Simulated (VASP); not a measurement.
# ScPd (Pm-3m) in VASP: notebook

The runs below take ScPd through single point, with PBEsol.

Program: VASP 6.6.1. These are calculated values, not measurements. Logs are shortened: lines on timing, memory, paths and dates and some standing lists are left out, and cuts for length are marked.

## 1. The crystal as given

It takes space group Pm-3m (No. 221, cubic). Conventional cell: a = 3.326 Å, b = 3.326 Å, c = 3.326 Å, α = 90.00°, β = 90.00°, γ = 90.00°. Sc (site symmetry m-3m) is surrounded by 8 Pd at 2.88 Å. Pd (site symmetry m-3m) is surrounded by 8 Sc at 2.88 Å.

## 2. Single point, PBEsol

Input file INCAR:

```
PREC = Accurate ; ENCUT = 520
EDIFF = 1E-7 ; ISMEAR = -1
SIGMA = 0.01 ; LREAL = F
LASPH = T ; NELM = 80
ALGO = Normal ; ISIF = 2
LWAVE = F ; LCHARG = F
GGA = PS ; NBANDS = 18
```

Input file KPOINTS:

```
Automatic mesh
0
Gamma
  7 7 7
```

Input file POSCAR:

```
ScPd
1.0
    3.3262023227      0.0000000000      0.0000000000
    0.0000000000      3.3262023227      0.0000000000
    0.0000000000      0.0000000000      3.3262023227
Sc Pd
1 1
Direct
    0.5000000000      0.5000000000      0.5000000000
    0.0000000000      0.0000000000      0.0000000000
```

Potentials or basis: VASP PAW PBE potentials, release 64 (Sc_sv, Pd).

The run is started by

```
$ cat potpaw_PBE.64/Sc_sv/POTCAR potpaw_PBE.64/Pd/POTCAR > POTCAR
$ mpirun -np 1 vasp_std > vasp.out
```

OUTCAR:

```text
PREC = Accurate
   ENCUT = 520
   EDIFF = 1E-7
   ISMEAR = -1
   LREAL = F
   LASPH = T
   NELM = 80
   ISIF = 2
   GGA = PS

 ion  position               nearest neighbor table
   1  0.500  0.500  0.500-   2 2.88   2 2.88   2 2.88   2 2.88   2 2.88   2 2.88   2 2.88   2 2.88

   2  0.000  0.000  0.000-   1 2.88   1 2.88   1 2.88   1 2.88   1 2.88   1 2.88   1 2.88   1 2.88

  LATTYP: Found a simple cubic cell.
 ALAT       =     3.3262023227

  Lattice vectors:

 A1 = (   3.3262023227,   0.0000000000,   0.0000000000)
 A2 = (   0.0000000000,   3.3262023227,   0.0000000000)
 A3 = (   0.0000000000,   0.0000000000,   3.3262023227)

Analysis of symmetry for initial positions (statically):
=====================================================================
 Subroutine PRICEL returns:
 Original cell was already a primitive cell.

 Routine SETGRP: Setting up the symmetry group for a
 simple cubic supercell.

 Subroutine GETGRP returns: Found 48 space group operations
 (whereof 48 operations were pure point group operations)
 out of a pool of 48 trial point group operations.

The static configuration has the point symmetry O_h .

Analysis of symmetry for dynamics (positions and initial velocities):
=====================================================================
 Subroutine PRICEL returns:
 Original cell was already a primitive cell.

 Routine SETGRP: Setting up the symmetry group for a
 simple cubic supercell.

 Subroutine GETGRP returns: Found 48 space group operations
 (whereof 48 operations were pure point group operations)
 out of a pool of 48 trial point group operations.

The dynamic configuration has the point symmetry O_h .

 Subroutine INISYM returns: Found 48 space group operations
 (whereof 48 operations are pure point group operations),
 and found     1 'primitive' translations

----------------------------------------------------------------------------------------

                                     Primitive cell

  volume of cell :      36.7998

  direct lattice vectors                    reciprocal lattice vectors
     3.326202323  0.000000000  0.000000000     0.300643167  0.000000000  0.000000000
     0.000000000  3.326202323  0.000000000     0.000000000  0.300643167  0.000000000
     0.000000000  0.000000000  3.326202323     0.000000000  0.000000000  0.300643167

  length of vectors
     3.326202323  3.326202323  3.326202323     0.300643167  0.300643167  0.300643167

  position of ions in fractional coordinates (direct lattice)
     0.500000000  0.500000000  0.500000000
     0.000000000  0.000000000  0.000000000

  ion indices of the primitive-cell ions
   primitive index   ion index
                 1           1
                 2           2

----------------------------------------------------------------------------------------

 KPOINTS: Automatic mesh

Automatic generation of k-mesh.
 Grid dimensions read from file:
 generate k-points for:    7    7    7

 Generating k-lattice:

  Cartesian coordinates                     Fractional coordinates (reciprocal lattice)
     0.042949024  0.000000000  0.000000000     0.142857143  0.000000000  0.000000000
     0.000000000  0.042949024  0.000000000     0.000000000  0.142857143  0.000000000
     0.000000000  0.000000000  0.042949024     0.000000000  0.000000000  0.142857143

  Length of vectors
     0.042949024  0.042949024  0.042949024

  Shift w.r.t. Gamma in fractional coordinates (k-lattice)
     0.000000000  0.000000000  0.000000000

 Subroutine IBZKPT returns following result:
 ===========================================

 Found     20 irreducible k-points:

 Following reciprocal coordinates:
            Coordinates               Weight
  0.000000  0.000000  0.000000      1.000000
  0.142857  0.000000  0.000000      6.000000
  0.285714  0.000000  0.000000      6.000000
  0.428571  0.000000  0.000000      6.000000
  0.142857  0.142857  0.000000     12.000000
  0.285714  0.142857  0.000000     24.000000
[... 12 lines left out ...]
  0.428571  0.428571  0.285714     24.000000
  0.428571  0.428571  0.428571      8.000000
   k-points           NKPTS =     20   k-points in BZ     NKDIM =     20   number of bands    NBANDS=     18
   number of dos      NEDOS =    301   number of ions     NIONS =      2
   total plane-waves  NPLWV =  21952
   dimension x,y,z NGX =    28 NGY =   28 NGZ =   28
   dimension x,y,z NGXF=    56 NGYF=   56 NGZF=   56
   ions per type =               1   1
   NGX,Y,Z   is equivalent  to a cutoff of  13.99, 13.99, 13.99 a.u.
   NGXF,Y,Z  is equivalent  to a cutoff of  27.99, 27.99, 27.99 a.u.
 SYSTEM =  unknown system
   PREC   = accura    normal or accurate (medium, high low for compatibility)
   ISTART =      0    job   : 0-new  1-cont  2-samecut
   ICHARG =      2    charge: 1-file 2-atom 10-const
   ISPIN  =      1    spin polarized calculation?
   LNONCOLLINEAR =      F non collinear calculations
   LSORBIT =      F    spin-orbit coupling
   LASPH  =      T    aspherical Exc in radial PAW
   ENCUT  =  520.0 eV  38.22 Ry    6.18 a.u.   6.18  6.18  6.18*2*pi/ulx,y,z
   NELM   =     80;   NELMIN=  2; NELMDL= -5     # of ELM steps
   EDIFF  = 0.1E-06   stopping-criterion for ELM
   LREAL  =      F    real-space projection
   EDIFFG = 0.1E-05   stopping-criterion for IOM
   NSW    =      0    number of steps for IOM
   IBRION =     -1    ionic relax: 0-MD 1-quasi-New 2-CG
   NFREE  =      0    steps in history (QN), initial steepest desc. (CG)
   ISIF   =      2    stress and relaxation
   ISYM   =      2    0-nonsym 1-usesym 2-fastsym
   POTIM  = 0.5000    time-step for ionic-motion
   TEBEG  =    0.0;   TEEND  =   0.0 temperature during run
   PSTRESS=    0.0 pullay stress
   NELECT =      21.0000    total number of electrons
   NUPDOWN=      -1.0000    fix difference up-down
   EMIN   =  10.00;   EMAX   =-10.00  energy-range for DOS
   EFERMI =   0.00;   METHOD = LEGACY
   ISMEAR =    -1;   SIGMA  =   0.01  broadening in eV -4-tet -1-fermi 0-gaus
   EFERMI_NEDOS =   21; number of points for ismear=-14 and -15
   IALGO  =     38    algorithm
   IMIX   =      4    mixing-type and parameters
     AMIX     =   0.40;   BMIX     =  1.00
     AMIX_MAG =   1.60;   BMIX_MAG =  1.00
  volume/ion in A,a.u.               =      18.40       124.17
  Fermi-wavevector in a.u.,A,eV,Ry     =   1.357894  2.566048 25.087465  1.843877
  Thomas-Fermi vector in A             =   2.484774
   LORBIT       =      0    0 simple, 1 ext, 2 COOP (PROOUT), +10 PAW based schemes
   GGA     = PS    functional components
   LHFCALC =     F    Hartree Fock is set to
   AEXX    =    0.0000 exact exchange contribution
   IVDW    =     0    specifies the selected vdW correction
   LEPSILON=     F    determine dielectric tensor
   LRPA    =     F    only Hartree local field effects (RPA)
 non-spin polarized calculation
  energy-cutoff  :      520.00
  volume of cell :       36.80
 maximum number of plane-waves:      1021
 NGX is ok and might be reduce to    28
   NGX = 13   NGY = 13   NGZ = 13

 number of electron      20.9999997 magnetization

 Free energy of the ion-electron system (eV)
  ---------------------------------------------------
  ext. energy  EPLUGINS =         0.00000000
  ---------------------------------------------------
  free energy    TOTEN  =       -14.27501036 eV

  energy without entropy =      -14.27251258  energy(sigma->0) =      -14.27376147

 E-fermi :   6.7118     XC(G=0): -11.6596

 val. band max:        6.7027010507   @ k =   0.4286   0.2857   0.1429
 cond. band min:       6.7653965931   @ k =   0.4286   0.4286   0.2857
 fundamental gap:      0.0626955425
 Fermi energy:         6.7118158176

 k-point     1 :       0.0000    0.0000    0.0000
  band No.  band energies     occupation
      1     -42.8852      2.00000
      2     -21.5001      2.00000
      3     -21.5001      2.00000
      4     -21.5001      2.00000
      5       0.2399      2.00000
      6       2.4125      2.00000
[... 10 lines left out ...]
     17      14.2349      0.00000
     18      14.2349      0.00000

 k-point     2 :       0.1429    0.0000    0.0000
  band No.  band energies     occupation
      1     -42.8820      2.00000
      2     -21.5367      2.00000
      3     -21.4978      2.00000
      4     -21.4978      2.00000
      5       0.5759      2.00000
      6       2.5220      2.00000
[... 10 lines left out ...]
     17      15.1299      0.00000
     18      15.1299      0.00000

 k-point     3 :       0.2857    0.0000    0.0000
  band No.  band energies     occupation
      1     -42.8747      2.00000
      2     -21.6182      2.00000
      3     -21.4927      2.00000
      4     -21.4927      2.00000
      5       1.4785      2.00000
      6       2.7972      2.00000
[... 10 lines left out ...]
     17      17.1173      0.00000
     18      17.1173      0.00000

 k-point     4 :       0.4286    0.0000    0.0000
  band No.  band energies     occupation
      1     -42.8688      2.00000
      2     -21.6827      2.00000
      3     -21.4886      2.00000
      4     -21.4886      2.00000
      5       2.4135      2.00000
      6       3.0587      2.00000
[... 291 lines left out ...]
      4     -21.5850      2.00000
      5       2.8433      2.00000
      6       3.2531      2.00000
[... 10 lines left out ...]
     17      14.6124      0.00000
     18      15.5738      0.00000

 k-point    19 :       0.4286    0.4286    0.2857
  band No.  band energies     occupation
      1     -42.8446      2.00000
      2     -21.6451      2.00000
      3     -21.6447      2.00000
      4     -21.5804      2.00000
      5       2.7830      2.00000
      6       3.2035      2.00000
[... 10 lines left out ...]
     17      13.5475      0.00000
     18      15.0098      0.00000

 k-point    20 :       0.4286    0.4286    0.4286
  band No.  band energies     occupation
      1     -42.8392      2.00000
      2     -21.6402      2.00000
      3     -21.6402      2.00000
      4     -21.6398      2.00000
      5       2.9817      2.00000
      6       3.0850      2.00000
[... 10 lines left out ...]
     17      14.1456      0.00000
     18      14.1456      0.00000

------------------------ aborting loop because EDIFF is reached ----------------------------------------

  FORCE on cell =-STRESS in cart. coord.  units (eV):
  Direction    XX          YY          ZZ          XY          YZ          ZX
  --------------------------------------------------------------------------------------
  -------------------------------------------------------------------------------------
  Total       -1.2227091     -1.2227091     -1.2227091      0.0000000      0.0000000      0.0000000
  in kB      -53.2338335    -53.2338335    -53.2338335      0.0000000      0.0000000      0.0000000
  external PRESSURE =     -53.2338335 kB  Pullay stress =       0.0000000 kB

 VOLUME and BASIS-vectors are now :
 -----------------------------------------------------------------------------
  energy-cutoff  :      520.00
  volume of cell :       36.80
      direct lattice vectors                 reciprocal lattice vectors
     3.326202323  0.000000000  0.000000000     0.300643167  0.000000000  0.000000000
     0.000000000  3.326202323  0.000000000     0.000000000  0.300643167  0.000000000
     0.000000000  0.000000000  3.326202323     0.000000000  0.000000000  0.300643167

 POSITION                                       TOTAL-FORCE (eV/Angst)
 -----------------------------------------------------------------------------------
      1.66310      1.66310      1.66310         0.000000      0.000000      0.000000
      0.00000      0.00000      0.00000         0.000000      0.000000      0.000000
 -----------------------------------------------------------------------------------
    total drift:                                0.000000      0.000000      0.000000

  FREE ENERGIE OF THE ION-ELECTRON SYSTEM (eV)
  ---------------------------------------------------
  free  energy   TOTEN  =       -14.2750103556 eV

  energy  without entropy=      -14.2725125805  energy(sigma->0) =      -14.27376147
```

Run time: 13 s. Hardware: 1 thread of Intel Xeon 6975P-C, shared host; peak memory 0.16 GiB.

What came out:

```
Free energy            : -14.2750 eV
Pressure               : -5.3 GPa
Band gap on the k mesh : none (metal or under the smearing width)
```

Caveat: the PAW data sets were made with another functional, which shifts forces and pressure a little.

## 3. Single point, PBEsol

This run uses another cell than the first one, of 18.75 Å³/atom, 1.019 times its volume.

Input file INCAR:

```
SYSTEM = ScPd
ALGO     = Normal         ! electronic algorithm
EDIFF    = 1E-6           ! SCF threshold, eV
ENCUT    = 520            ! plane-wave cutoff, eV
GGA      = PS             ! functional
ISIF     = 2              ! what is computed and relaxed
ISMEAR   = -1             ! smearing method
LASPH    = .TRUE.         ! aspherical terms in the spheres
LCHARG   = .FALSE.        ! write CHGCAR
LREAL    = .FALSE.        ! projectors in reciprocal space
LWAVE    = .FALSE.        ! write WAVECAR
NBANDS   = 18             ! bands
NELM     = 100            ! most SCF steps
PREC     = Accurate       ! precision mode
SIGMA    = 0.01           ! smearing width, eV
```

Input file KPOINTS:

```
k-points
0
G
  7 7 7
  0 0 0
```

Input file POSCAR:

```
ScPd
1.0
    3.3473888960      0.0000000000      0.0000000000
    0.0000000000      3.3473888960      0.0000000000
    0.0000000000      0.0000000000      3.3473888960
Sc Pd
1 1
Direct
    0.5000000000      0.5000000000      0.5000000000
    0.0000000000      0.0000000000      0.0000000000
```

Potentials or basis: VASP PAW PBE potentials, release 64 (Sc_sv, Pd).

The run is started by

```
$ cat potpaw_PBE.64/Sc_sv/POTCAR potpaw_PBE.64/Pd/POTCAR > POTCAR
$ mpirun -np 1 vasp_std > vasp.out
```

It took 13 s on 1 thread of Intel Xeon 6975P-C, shared host; peak memory 0.16 GiB.

It converged, with:

| Property | Result |
| --- | --- |
| Free energy | -14.2478 eV |
| Pressure | -7.1 GPa |
| Band gap on the k mesh | none (metal or under the smearing width) |

Levels at points of the mesh, in eV from the Fermi level:
```tsv
k point	band 6	band 7	band 8	band 9	band 10	band 11	band 12	band 13	band 14	band 15
(0.00, 0.00, 0.00)	-4.19	-4.19	-2.51	-2.51	-2.51	1.25	1.25	3.20	3.20	3.20
```

Caveat: the PAW data sets were made with another functional, which shifts forces and pressure a little.
